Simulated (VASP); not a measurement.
# Ba3Li4ZnF12 (a cell with a defect) in VASP: single point with PBE

Aim: the single point of Ba3Li4ZnF12 (a cell with a defect) with PBE.

Everything below comes from runs of VASP 6.6.1. Logs are shortened: lines on timing, memory, paths and dates and some standing lists are left out, and cuts for length are marked.

## (1) The cell of the first run

The cell holds a defect, 20 atoms: a = 6.908 Å, b = 6.908 Å, c = 6.908 Å, α = 109.47°, β = 70.53°, γ = 70.53°.

## (2) Single point, PBE, collinear spin

Input file INCAR:

```
SYSTEM = Ba3Li4ZnF12
PREC = Accurate ; ENCUT = 520
EDIFF = 1E-7 ; ISMEAR = -1
SIGMA = 0.01 ; LREAL = Auto
LASPH = .TRUE. ; NELM = 150
ALGO = Normal ; ISIF = 2
LWAVE = .FALSE. ; LCHARG = .TRUE.
ISPIN = 2 ; MAGMOM = 0 0 0 0.5 0 0 0 0 0 0 0 0 0 0 0 0 0 0 0 0
LORBIT = 11 ; NUPDOWN = 1.0
GGA = PE ; LELF = .TRUE.
LVHAR = .TRUE. ; NELECT = 139.0
NBANDS = 89
```

Input file KPOINTS:

```
regular mesh
0
G
  2 2 2
  0 0 0
```

Input file POSCAR:

```
Ba3Li4ZnF12
1.0
   -3.9885816400     -3.9885816400     -3.9885816400
   -3.9885816400     -3.9885816400      3.9885816400
   -3.9885816400      3.9885816400     -3.9885816400
Ba Zn F Li
3 1 12 4
Direct
    0.5000000000      0.5000000000      0.0000000000
    0.5000000000      0.0000000000      0.5000000000
    0.0000000000      0.0000000000      0.0000000000
    0.0000000000      0.5000000000      0.5000000000
    0.2537734976      0.5000000000      0.7537734976
    0.2537734976     -0.0075469953      0.2462265024
    0.7462265024      0.5000000000      0.2462265024
    0.7462265024      0.0075469953      0.7537734976
    0.2537734976      0.2462265024     -0.0075469953
    0.2537734976      0.7537734976      0.5000000000
    0.7462265024      0.2462265024      0.5000000000
    0.7462265024      0.7537734976      0.0075469953
    0.0000000000      0.7537734976      0.2462265024
    0.0000000000      0.2462265024      0.7537734976
    0.4924530047      0.7537734976      0.7537734976
    0.5075469953      0.2462265024      0.2462265024
    0.0000000000      0.5000000000      0.0000000000
    0.0000000000      0.0000000000      0.5000000000
    0.5000000000      0.5000000000      0.5000000000
    0.5000000000      0.0000000000      0.0000000000
```

Potentials or basis: VASP PAW PBE potentials, release 64 (Ba_sv, Zn, F, Li_sv).

Started as:

```
$ cat potpaw_PBE.64/Ba_sv/POTCAR potpaw_PBE.64/Zn/POTCAR potpaw_PBE.64/F/POTCAR potpaw_PBE.64/Li_sv/POTCAR > POTCAR
$ mpirun -np 1 vasp_std > vasp.out
```

OUTCAR:

```text
SYSTEM = Ba3Li4ZnF12
   PREC = Accurate
   ENCUT = 520
   EDIFF = 1E-7
   ISMEAR = -1
   LREAL = Auto
   LASPH = .TRUE.
   NELM = 150
   ISIF = 2
   ISPIN = 2
   LORBIT = 11
   NUPDOWN = 1.0
   GGA = PE
   NELECT = 139.0

 ion  position               nearest neighbor table
   1  0.500  0.500  0.000-   6 2.78   8 2.78   7 2.78   5 2.78  10 2.82  14 2.82  11 2.82  13 2.82
                            15 2.82  16 2.82  12 2.82   9 2.82  20 3.45  17 3.45  19 3.45  20 3.45
   2  0.500  0.000  0.500-   9 2.78  12 2.78  11 2.78  10 2.78   5 2.82  13 2.82   7 2.82  14 2.82
                            15 2.82  16 2.82   8 2.82   6 2.82  20 3.45  20 3.45  18 3.45  19 3.45
   3  0.000  0.000  0.000-  15 2.78  16 2.78  13 2.78  14 2.78   7 2.82  11 2.82  10 2.82   5 2.82
                             6 2.82  12 2.82   8 2.82   9 2.82  20 3.45  17 3.45  18 3.45  18 3.45
   4  0.000  0.500  0.500-
   5  0.254  0.500  0.754-  17 1.99  19 1.99   1 2.78   3 2.82   2 2.82
   6  0.254  0.992  0.246-  18 1.99  20 1.99   1 2.78   2 2.82   3 2.82
   7  0.746  0.500  0.246-  17 1.99  19 1.99   1 2.78   2 2.82   3 2.82
   8  0.746  0.008  0.754-  18 1.99  20 1.99   1 2.78   2 2.82   3 2.82
   9  0.254  0.246  0.992-  17 1.99  20 1.99   2 2.78   1 2.82   3 2.82
  10  0.254  0.754  0.500-  18 1.99  19 1.99   2 2.78   3 2.82   1 2.82
  11  0.746  0.246  0.500-  18 1.99  19 1.99   2 2.78   1 2.82   3 2.82
  12  0.746  0.754  0.008-  17 1.99  20 1.99   2 2.78   1 2.82   3 2.82
  13  0.000  0.754  0.246-  17 1.99  18 1.99   3 2.78   1 2.82   2 2.82
  14  0.000  0.246  0.754-  17 1.99  18 1.99   3 2.78   2 2.82   1 2.82
  15  0.492  0.754  0.754-  19 1.99  20 1.99   3 2.78   2 2.82   1 2.82
  16  0.508  0.246  0.246-  19 1.99  20 1.99   3 2.78   2 2.82   1 2.82
  17  0.000  0.500  0.000-   9 1.99  12 1.99   5 1.99   7 1.99  13 1.99  14 1.99   1 3.45   3 3.45
                             3 3.45   2 3.45   1 3.45   2 3.45
  18  0.000  0.000  0.500-   6 1.99   8 1.99  10 1.99  11 1.99  13 1.99  14 1.99   2 3.45   3 3.45
                             3 3.45   1 3.45   1 3.45   2 3.45
  19  0.500  0.500  0.500-  15 1.99  16 1.99  10 1.99  11 1.99   5 1.99   7 1.99   1 3.45   2 3.45
                             1 3.45   2 3.45   3 3.45   3 3.45
  20  0.500  0.000  0.000-   9 1.99  12 1.99   6 1.99   8 1.99  15 1.99  16 1.99   1 3.45   2 3.45
                             3 3.45   2 3.45   1 3.45   3 3.45

  LATTYP: Found a body centered cubic cell.
 ALAT       =     7.9771632800

  Lattice vectors:

 A1 = (   3.9885816400,   3.9885816400,  -3.9885816400)
 A2 = (  -3.9885816400,  -3.9885816400,  -3.9885816400)
 A3 = (  -3.9885816400,   3.9885816400,   3.9885816400)

Analysis of symmetry for initial positions (statically):
=====================================================================
 Subroutine PRICEL returns:
 Original cell was already a primitive cell.

 Routine SETGRP: Setting up the symmetry group for a
 body centered cubic supercell.

 Subroutine GETGRP returns: Found 48 space group operations
 (whereof 16 operations were pure point group operations)
 out of a pool of 48 trial point group operations.

The static configuration has the point symmetry D_4h.
 The point group associated with its full space group is O_h .

Analysis of symmetry for dynamics (positions and initial velocities):
=====================================================================
 Subroutine PRICEL returns:
 Original cell was already a primitive cell.

 Routine SETGRP: Setting up the symmetry group for a
 body centered cubic supercell.

 Subroutine GETGRP returns: Found 48 space group operations
 (whereof 16 operations were pure point group operations)
 out of a pool of 48 trial point group operations.

The dynamic configuration has the point symmetry D_4h.
 The point group associated with its full space group is O_h .

Analysis of structural, dynamic, and magnetic symmetry:
=====================================================================
 Subroutine PRICEL returns:
 Original cell was already a primitive cell.

 Routine SETGRP: Setting up the symmetry group for a
 body centered cubic supercell.

 Subroutine GETGRP returns: Found 48 space group operations
 (whereof 16 operations were pure point group operations)
 out of a pool of 48 trial point group operations.

The overall configuration has the point symmetry D_4h.
 The point group associated with its full space group is O_h .

 Subroutine INISYM returns: Found 48 space group operations
 (whereof 16 operations are pure point group operations),
 and found     1 'primitive' translations

----------------------------------------------------------------------------------------

                                     Primitive cell

  volume of cell :     253.8139

  direct lattice vectors                    reciprocal lattice vectors
    -3.988581640 -3.988581640 -3.988581640     0.000000000 -0.125357845 -0.125357845
    -3.988581640 -3.988581640  3.988581640    -0.125357845  0.000000000  0.125357845
    -3.988581640  3.988581640 -3.988581640    -0.125357845  0.125357845  0.000000000
[... 71 lines left out ...]
 ===========================================

 Found      3 irreducible k-points:

 Following reciprocal coordinates:
            Coordinates               Weight
  0.000000  0.000000  0.000000      1.000000
  0.500000  0.000000  0.000000      6.000000
  0.500000  0.500000  0.500000      1.000000
   k-points           NKPTS =      3   k-points in BZ     NKDIM =      3   number of bands    NBANDS=     89
   number of dos      NEDOS =    301   number of ions     NIONS =     20
   total plane-waves  NPLWV = 157464
   dimension x,y,z NGX =    54 NGY =   54 NGZ =   54
   dimension x,y,z NGXF=   108 NGYF=  108 NGZF=  108
   ions per type =               3   1  12   4
   NGX,Y,Z   is equivalent  to a cutoff of  12.99, 12.99, 12.99 a.u.
   NGXF,Y,Z  is equivalent  to a cutoff of  25.99, 25.99, 25.99 a.u.
 SYSTEM =  Ba3Li4ZnF12
   PREC   = accura    normal or accurate (medium, high low for compatibility)
   ISTART =      0    job   : 0-new  1-cont  2-samecut
   ICHARG =      2    charge: 1-file 2-atom 10-const
   ISPIN  =      2    spin polarized calculation?
   LNONCOLLINEAR =      F non collinear calculations
   LSORBIT =      F    spin-orbit coupling
   LASPH  =      T    aspherical Exc in radial PAW
   ENCUT  =  520.0 eV  38.22 Ry    6.18 a.u.  12.85 12.85 12.85*2*pi/ulx,y,z
   NELM   =    150;   NELMIN=  2; NELMDL= -5     # of ELM steps
   EDIFF  = 0.1E-06   stopping-criterion for ELM
   LREAL  =      T    real-space projection
   EDIFFG = 0.1E-05   stopping-criterion for IOM
   NSW    =      0    number of steps for IOM
   IBRION =     -1    ionic relax: 0-MD 1-quasi-New 2-CG
   NFREE  =      0    steps in history (QN), initial steepest desc. (CG)
   ISIF   =      2    stress and relaxation
   ISYM   =      2    0-nonsym 1-usesym 2-fastsym
   POTIM  = 0.5000    time-step for ionic-motion
   TEBEG  =    0.0;   TEEND  =   0.0 temperature during run
   PSTRESS=    0.0 pullay stress
   NELECT =     139.0000    total number of electrons
   NUPDOWN=       1.0000    fix difference up-down
   EMIN   =  10.00;   EMAX   =-10.00  energy-range for DOS
   EFERMI =   0.00;   METHOD = LEGACY
   ISMEAR =    -1;   SIGMA  =   0.01  broadening in eV -4-tet -1-fermi 0-gaus
   EFERMI_NEDOS =   21; number of points for ismear=-14 and -15
   IALGO  =     38    algorithm
   IMIX   =      4    mixing-type and parameters
     AMIX     =   0.40;   BMIX     =  1.00
     AMIX_MAG =   1.60;   BMIX_MAG =  1.00
  volume/ion in A,a.u.               =      12.69        85.64
  Fermi-wavevector in a.u.,A,eV,Ry     =   1.339393  2.531085 24.408484  1.793973
  Thomas-Fermi vector in A             =   2.467788
   LORBIT       =     11    0 simple, 1 ext, 2 COOP (PROOUT), +10 PAW based schemes
   GGA     = PE    functional components
   LHFCALC =     F    Hartree Fock is set to
   AEXX    =    0.0000 exact exchange contribution
   IVDW    =     0    specifies the selected vdW correction
   LEPSILON=     F    determine dielectric tensor
   LRPA    =     F    only Hartree local field effects (RPA)
 spin polarized calculation
  energy-cutoff  :      520.00
  volume of cell :      253.81
 maximum number of plane-waves:      6836
 NGX is ok and might be reduce to    54
   NGX = 25   NGY = 25   NGZ = 25

 number of electron     139.0000060 magnetization       1.0000022

 Free energy of the ion-electron system (eV)
  ---------------------------------------------------
  ext. energy  EPLUGINS =         0.00000000
  ---------------------------------------------------
  free energy    TOTEN  =       -96.33408709 eV

  energy without entropy =      -96.33408709  energy(sigma->0) =      -96.33408709

 E-fermi :  -0.6890     XC(G=0):  -9.9969

 val. band max:        1.7021324501   @ k =   0.5000   0.5000   0.5000
 cond. band min:       2.1506261772   @ k =   0.0000   0.0000   0.0000
 fundamental gap:      0.4484937271
 Fermi energy:         2.0788193408

 spin component 1

 k-point     1 :       0.0000    0.0000    0.0000
  band No.  band energies     occupation
      1     -41.9068      1.00000
      2     -41.9041      1.00000
      3     -41.9041      1.00000
      4     -41.9041      1.00000
      5     -24.6685      1.00000
      6     -24.4623      1.00000
[... 241 lines left out ...]
     80       8.8621      0.00000
     81       9.0030      0.00000
 Fermi energy:        -0.6889853221

 spin component 2

 k-point     1 :       0.0000    0.0000    0.0000
  band No.  band energies     occupation
      1     -41.9073      1.00000
      2     -41.9045      1.00000
      3     -41.9045      1.00000
      4     -41.9045      1.00000
      5     -24.6659      1.00000
      6     -24.4608      1.00000
[... 241 lines left out ...]
     80       8.9134      0.00000
     81       9.0390      0.00000
 [bands above 81 left out]

------------------------ aborting loop because EDIFF is reached ----------------------------------------

  FORCE on cell =-STRESS in cart. coord.  units (eV):
  Direction    XX          YY          ZZ          XY          YZ          ZX
  --------------------------------------------------------------------------------------
  -------------------------------------------------------------------------------------
  Total        8.9322339      8.9322339      8.9322339      0.0000000     -0.0000000      0.0000000
  in kB       56.3839141     56.3839141     56.3839141      0.0000000     -0.0000000      0.0000000
  external PRESSURE =      56.3839141 kB  Pullay stress =       0.0000000 kB

 VOLUME and BASIS-vectors are now :
 -----------------------------------------------------------------------------
  energy-cutoff  :      520.00
  volume of cell :      253.81
      direct lattice vectors                 reciprocal lattice vectors
    -3.988581640 -3.988581640 -3.988581640     0.000000000 -0.125357845 -0.125357845
    -3.988581640 -3.988581640  3.988581640    -0.125357845  0.000000000  0.125357845
    -3.988581640  3.988581640 -3.988581640    -0.125357845  0.125357845  0.000000000

 POSITION                                       TOTAL-FORCE (eV/Angst)
 -----------------------------------------------------------------------------------
     -3.98858     -3.98858      0.00000         0.000000      0.000000     -0.000000
     -3.98858      0.00000     -3.98858         0.000000      0.000000     -0.000000
      0.00000      0.00000      0.00000        -0.000000      0.000000     -0.000000
     -3.98858      0.00000      0.00000         0.000000      0.000000      0.000000
     -6.01297     -0.00000     -2.02439         0.025155      0.000000      0.025155
     -5.95277     -3.98858      1.96419        -0.025155      0.000000      0.025155
[... 12 lines left out ...]
     -5.98287     -1.99429     -1.99429         0.000000      0.000000     -0.000000
     -1.99429     -1.99429     -1.99429        -0.000000      0.000000      0.000000
 -----------------------------------------------------------------------------------
    total drift:                               -0.000000      0.000000     -0.000000

  FREE ENERGIE OF THE ION-ELECTRON SYSTEM (eV)
  ---------------------------------------------------
  free  energy   TOTEN  =       -96.3340870889 eV

  energy  without entropy=      -96.3340870889  energy(sigma->0) =      -96.33408709

 total charge

# of ion       s       p       d       tot
------------------------------------------
    1        1.999   5.657   0.233   7.889
    2        1.999   5.657   0.233   7.889
    3        1.999   5.657   0.233   7.889
    4        0.603   0.063   9.785  10.451
    5        1.734   4.378   0.000   6.112
    6        1.734   4.378   0.000   6.112
[... 12 lines left out ...]
   19        2.019   0.052   0.000   2.071
   20        2.019   0.052   0.000   2.071
--------------------------------------------------
tot         35.486  69.775  10.485 115.746

 magnetization (x)

# of ion       s       p       d       tot
------------------------------------------
    1        0.000   0.001   0.001   0.002
    2        0.000   0.001   0.001   0.002
    3        0.000   0.001   0.001   0.002
    4        0.459   0.006  -0.006   0.458
    5        0.001   0.017   0.000   0.018
    6        0.001   0.017   0.000   0.018
[... 12 lines left out ...]
   19       -0.000  -0.000   0.000  -0.000
   20       -0.000  -0.000   0.000  -0.000
--------------------------------------------------
tot          0.472   0.210  -0.004   0.678
```

Wall time 8.2 min (1 thread of Intel Xeon Platinum 8375C at 2.90GHz (Ice Lake), shared host); peak memory 0.56 GiB.

Results:

```yaml
Free_energy: -96.3341 eV
Largest_force: 0.036 eV/Å
Net_moment: 1.00 μB per cell
Site_moments: Ba +0.00; Zn +0.46; F +0.02; Li -0.00 μB
Valence_electrons_inside_the_program's_atomic_spheres: Ba 7.89; Zn 10.45; F 6.11; Li 2.07
```

Forces in eV/Å, atoms in the order of the input:
```
Ba   0.000  0.000  0.000
Ba   0.000  0.000  0.000
Ba   0.000  0.000  0.000
Zn   0.000  0.000  0.000
F    0.025  0.000  0.025
F   -0.025  0.000  0.025
F   -0.025  0.000 -0.025
F    0.025  0.000 -0.025
F   -0.025  0.025  0.000
F    0.025  0.025  0.000
F   -0.025 -0.025  0.000
F    0.025 -0.025  0.000
F    0.000  0.025 -0.025
F    0.000 -0.025  0.025
F    0.000 -0.025 -0.025
F    0.000  0.025  0.025
Li   0.000  0.000  0.000
Li   0.000  0.000  0.000
Li   0.000  0.000  0.000
Li   0.000  0.000  0.000
```

Caveat: the k points lie up to 0.56 Å⁻¹ apart; the cell carries a net charge on a neutralising background, which shifts energy and pressure; the cell is charged against a uniform background, so pressure and absolute levels hang on convention; the cutoff is under 1.25 times the usual one of these potentials, so pressure, stress and relaxed cells hold a basis-set (Pulay) error; spin-orbit coupling is left out, which moves the levels of the heavy elements; the total moment is fixed, so each spin has its own Fermi level and the state may be an excited one.
